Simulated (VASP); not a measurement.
# PbF2 (Fluorocronite) (Fm-3m) in VASP: vibrations by perturbation theory with PBE

Aim: the vibrations by perturbation theory of PbF2 (Fluorocronite) with PBE.

All numbers are computed with VASP 6.6.1; they aren't measurements. Logs are shortened: lines on timing, memory, paths and dates and some standing lists are left out, and cuts for length are marked.

### Step 1. The cell of the first run

The structure is cubic, space group Fm-3m (No. 225). The conventional cell has a = 6.001 Å, b = 6.001 Å, c = 6.001 Å, α = 90.00°, β = 90.00°, γ = 90.00°. Within 3.4 Å of Pb (site symmetry m-3m) lie 8 F at 2.60 Å. F (site symmetry -43m) has 4 Pb at 2.60 Å and 6 F at 3.00 Å within 3.4 Å.

### Step 2. Vibrations by perturbation theory, PBE

Contents of INCAR:

```
SYSTEM = PbF2
ALGO = Normal
EDIFF = 1E-8
ENCUT = 520
GGA = PE
IBRION = 8
ISIF = 2
ISMEAR = 0
LASPH = .TRUE.
LCHARG = .FALSE.
LEPSILON = .TRUE.
LREAL = .FALSE.
LWAVE = .FALSE.
NELM = 60
NSW = 1
PREC = Accurate
SIGMA = 0.01
```

Contents of KPOINTS:

```
k-points
0
G
  6 6 6
  0 0 0
```

Contents of POSCAR:

```
PbF2
1.0
   -3.0003603016      0.0000000000      3.0003603016
    0.0000000000      3.0003603016      3.0003603016
   -3.0003603016      3.0003603016      0.0000000000
Pb F
1 2
Direct
    0.0000000000      0.0000000000      0.0000000000
    0.7500000000      0.7500000000      0.7500000000
    0.2500000000      0.2500000000      0.2500000000
```

Potentials or basis: VASP PAW PBE potentials, release 64 (Pb_d, F).

Command:

```bash
$ cat potpaw_PBE.64/Pb_d/POTCAR potpaw_PBE.64/F/POTCAR > POTCAR
$ mpirun -np 1 vasp_std > vasp.out
```

OUTCAR:

```text
SYSTEM = PbF2
   EDIFF = 1E-8
   ENCUT = 520
   GGA = PE
   IBRION = 8
   ISIF = 2
   ISMEAR = 0
   LASPH = .TRUE.
   LEPSILON = .TRUE.
   LREAL = .FALSE.
   NELM = 60
   NSW = 1
   PREC = Accurate

 ion  position               nearest neighbor table
   1  0.000  0.000  0.000-   2 2.60   2 2.60   2 2.60   3 2.60   3 2.60   3 2.60   3 2.60   2 2.60

   2  0.750  0.750  0.750-   1 2.60   1 2.60   1 2.60   1 2.60
   3  0.250  0.250  0.250-   1 2.60   1 2.60   1 2.60   1 2.60

  LATTYP: Found a face centered cubic cell.
 ALAT       =     6.0007206032

  Lattice vectors:

 A1 = (  -3.0003603016,   0.0000000000,   3.0003603016)
 A2 = (   0.0000000000,   3.0003603016,   3.0003603016)
 A3 = (  -3.0003603016,   3.0003603016,   0.0000000000)

Analysis of symmetry for initial positions (statically):
=====================================================================
 Subroutine PRICEL returns:
 Original cell was already a primitive cell.

 Routine SETGRP: Setting up the symmetry group for a
 face centered cubic supercell.

 Subroutine GETGRP returns: Found 48 space group operations
 (whereof 48 operations were pure point group operations)
 out of a pool of 48 trial point group operations.

The static configuration has the point symmetry O_h .

Analysis of symmetry for dynamics (positions and initial velocities):
=====================================================================
 Subroutine PRICEL returns:
 Original cell was already a primitive cell.

 Routine SETGRP: Setting up the symmetry group for a
 face centered cubic supercell.

 Subroutine GETGRP returns: Found 48 space group operations
 (whereof 48 operations were pure point group operations)
 out of a pool of 48 trial point group operations.

The dynamic configuration has the point symmetry O_h .

 Subroutine INISYM returns: Found 48 space group operations
 (whereof 48 operations are pure point group operations),
 and found     1 'primitive' translations

----------------------------------------------------------------------------------------

                                     Primitive cell

  volume of cell :      54.0195

  direct lattice vectors                    reciprocal lattice vectors
    -3.000360302  0.000000000  3.000360302    -0.166646652 -0.166646652  0.166646652
     0.000000000  3.000360302  3.000360302     0.166646652  0.166646652  0.166646652
    -3.000360302  3.000360302  0.000000000    -0.166646652  0.166646652 -0.166646652

  length of vectors
     4.243150231  4.243150231  4.243150231     0.288640469  0.288640469  0.288640469

  position of ions in fractional coordinates (direct lattice)
     0.000000000  0.000000000  0.000000000
     0.750000000  0.750000000  0.750000000
     0.250000000  0.250000000  0.250000000

  ion indices of the primitive-cell ions
   primitive index   ion index
[... 497 lines left out ...]

--------------------------------------- Ionic step        2  -------------------------------------------

------------------------ aborting loop because EDIFF is reached ----------------------------------------

--------------------------------------- Ionic step        3  -------------------------------------------

------------------------ aborting loop because EDIFF is reached ----------------------------------------

 PIEZOELECTRIC TENSOR FIELD DIRECTION 3  (e Angst)
 -----------------------------------------------------------------------------
     0.00062  0.00000 -0.00000           ( -0.00002  0.00000  0.00000)
     0.00000  0.00062  0.00000           (  0.00000 -0.00002  0.00000)
    -0.00000  0.00000 -0.00153           (  0.00000  0.00000 -0.00002)

 PIEZOELECTRIC TENSOR FIELD DIRECTION 3  (C/m^2)
 -----------------------------------------------------------------------------
     0.00018  0.00000 -0.00000
     0.00000  0.00018  0.00000
    -0.00000  0.00000 -0.00045

--------------------------------------- Ionic step        4  -------------------------------------------

------------------------ aborting loop because EDIFF is reached ----------------------------------------

[... ionic steps 5 to 6 ...]

--------------------------------------- Ionic step        7  -------------------------------------------

 Free energy of the ion-electron system (eV)
  ---------------------------------------------------
  ---------------------------------------------------
  free energy    TOTEN  =        -0.53921031 eV

  energy without entropy =       -0.53921031

------------------------ aborting loop because EDIFF is reached ----------------------------------------

 INTERNAL STRAIN TENSOR  FOR ION    2  DIRECTION 1   (eV/Angst):
 -----------------------------------------------------------------------------
    -0.01068 -0.00000  0.00000
     0.00000  0.00619 -2.26663
    -0.00000 -2.26663  0.00619

 MACROSCOPIC STATIC DIELECTRIC TENSOR (including local field effects in DFT)
 ------------------------------------------------------
           3.283892     0.000000     0.000000
           0.000000     3.283892     0.000000
           0.000000     0.000000     3.283892
 ------------------------------------------------------

 PIEZOELECTRIC TENSOR (including local field effects)  for field in x, y, z        (e  Angst)
          XX          YY          ZZ          XY          YZ          ZX
  --------------------------------------------------------------------------------
  x     0.00000     0.00000     0.00000     0.00000     0.00000     0.00000
  y     0.00000     0.00000     0.00000     0.00000     0.00000     0.00000
  z     0.00000     0.00000     0.00000     0.00000     0.00000     0.00000

 PIEZOELECTRIC TENSOR (including local field effects)  for field in x, y, z        (C/m^2)
          XX          YY          ZZ          XY          YZ          ZX
  --------------------------------------------------------------------------------
  x     0.00000     0.00000     0.00000     0.00000     0.00000     0.00000
  y     0.00000     0.00000     0.00000     0.00000     0.00000     0.00000
  z     0.00000     0.00000     0.00000     0.00000     0.00000     0.00000

 BORN EFFECTIVE CHARGES (including local field effects) (in |e|, cummulative output)
 ---------------------------------------------------------------------------------
 ion    1
    1     3.16267     0.00000     0.00000
    2     0.00000     3.16267     0.00000
    3     0.00000     0.00000     3.16267
 ion    2
    1    -1.58134     0.00000     0.00000
    2     0.00000    -1.58134     0.00000
    3     0.00000     0.00000    -1.58134
 ion    3
    1    -1.58134     0.00000     0.00000
    2     0.00000    -1.58134     0.00000
    3     0.00000     0.00000    -1.58134

 INTERNAL STRAIN TENSOR FOR ION    3 for displacements in x,y,z  (eV/Angst):
          X           Y           Z          XY          YZ          ZX
  --------------------------------------------------------------------------------
  x     0.00000     0.00000     0.00000    -0.00000     2.26663    -0.00000
  y     0.00000    -0.00000     0.00000     0.00000    -0.00000     2.26663
  z     0.00000     0.00000    -0.00000     2.26663    -0.00000     0.00000

 SECOND DERIVATIVES (NOT SYMMETRIZED)
 ------------------------------------
               1X          1Y          1Z          2X          2Y          2Z          3X          3Y          3Z
  1X    -1.080259    0.000000    0.000000    0.540129    0.000000    0.000000    0.540129    0.000000    0.000000
  1Y     0.000000   -1.080259    0.000000    0.000000    0.540129    0.000000    0.000000    0.540129    0.000000
  1Z     0.000000    0.000000   -1.080259    0.000000    0.000000    0.540129    0.000000    0.000000    0.540129
  2X     0.580627    0.000000    0.000000   -2.309082    0.000000    0.000000    1.728456    0.000000    0.000000
  2Y     0.000000    0.580627    0.000000    0.000000   -2.309082    0.000000    0.000000    1.728456    0.000000
  2Z     0.000000    0.000000    0.580627    0.000000    0.000000   -2.309082    0.000000    0.000000    1.728456
  3X     0.580627    0.000000    0.000000    1.728456    0.000000    0.000000   -2.309082    0.000000    0.000000
  3Y     0.000000    0.580627    0.000000    0.000000    1.728456    0.000000    0.000000   -2.309082    0.000000
  3Z     0.000000    0.000000    0.580627    0.000000    0.000000    1.728456    0.000000    0.000000   -2.309082

 Eigenvectors and eigenvalues of the dynamical matrix
 ----------------------------------------------------

   1 f  =    7.207010 THz    45.282976 2PiTHz  240.399961 cm-1    29.805783 meV
             X         Y         Z           dx          dy          dz
      0.000000  0.000000  0.000000    -0.000000    0.000000   -0.000000
     -4.500540  4.500540  4.500540    -0.000000    0.000000    0.707107
     -1.500180  1.500180  1.500180     0.000000   -0.000000   -0.707107
[... 43 lines left out ...]
   9 f/i=    0.037721 THz     0.237008 2PiTHz    1.258238 cm-1     0.156002 meV
             X         Y         Z           dx          dy          dz
      0.000000  0.000000  0.000000    -0.652032    0.654874   -0.012255
     -4.500540  4.500540  4.500540    -0.190515    0.191345   -0.003581
     -1.500180  1.500180  1.500180    -0.190515    0.191345   -0.003581

--------------------------------------------------------------------------------------------------------

 MACROSCOPIC STATIC DIELECTRIC TENSOR IONIC CONTRIBUTION
 ------------------------------------------------------
          30.242522     0.000000    -0.000000
           0.000000    30.242522     0.000000
          -0.000000     0.000000    30.242522
 ------------------------------------------------------

 ELASTIC MODULI CONTR FROM IONIC RELAXATION (kBar)
 Direction    XX          YY          ZZ          XY          YZ          ZX
 --------------------------------------------------------------------------------
 XX          -0.0000     -0.0000     -0.0000      0.0000     -0.0000      0.0000
 YY          -0.0000     -0.0000      0.0000     -0.0000     -0.0000      0.0000
 ZZ          -0.0000      0.0000     -0.0000      0.0000     -0.0000     -0.0000
 XY           0.0000     -0.0000      0.0000    -75.4806      0.0000      0.0000
 YZ          -0.0000     -0.0000     -0.0000      0.0000    -75.4806      0.0000
 ZX           0.0000      0.0000     -0.0000      0.0000      0.0000    -75.4806
 --------------------------------------------------------------------------------

 PIEZOELECTRIC TENSOR IONIC CONTR  for field in x, y, z        (C/m^2)
          XX          YY          ZZ          XY          YZ          ZX
  --------------------------------------------------------------------------------
  x    -0.00000     0.00000    -0.00000     0.00000    -0.00000    -0.00000
  y    -0.00000     0.00000    -0.00000     0.00000    -0.00000    -0.00000
  z     0.00000    -0.00000     0.00000     0.00000     0.00000     0.00000
```

It took 4.2 min on 1 thread of AMD EPYC 7R13 (Zen 3), shared host; peak memory 0.29 GiB.

What came out:

| Quantity | Value |
| --- | --- |
| Electronic dielectric tensor (diagonal) | 3.28 |
| Born charges (mean of the diagonal) | Pb +3.16; F -1.58 e |
| Highest phonon frequency at Γ, LO-TO splitting left out | 240 cm⁻¹ |

Phonon frequencies in cm⁻¹ (negative: imaginary):
```csv
q point,frequencies
"(0.000, 0.000, 0.000)",-1 -1 -1 99 99 99 240 240 240
```

Electronic dielectric tensor:
```
3.28 0.00 0.00
0.00 3.28 0.00
0.00 0.00 3.28
```

Born effective charge tensors (e):
atom 1, Pb
```
3.16 0.00 0.00
0.00 3.16 0.00
0.00 0.00 3.16
```
atom 2, F
```
-1.58  0.00  0.00
 0.00 -1.58  0.00
 0.00  0.00 -1.58
```
atom 3, F
```
-1.58  0.00  0.00
 0.00 -1.58  0.00
 0.00  0.00 -1.58
```

Caveat: spin-orbit coupling is left out, which moves the levels of the heavy elements.
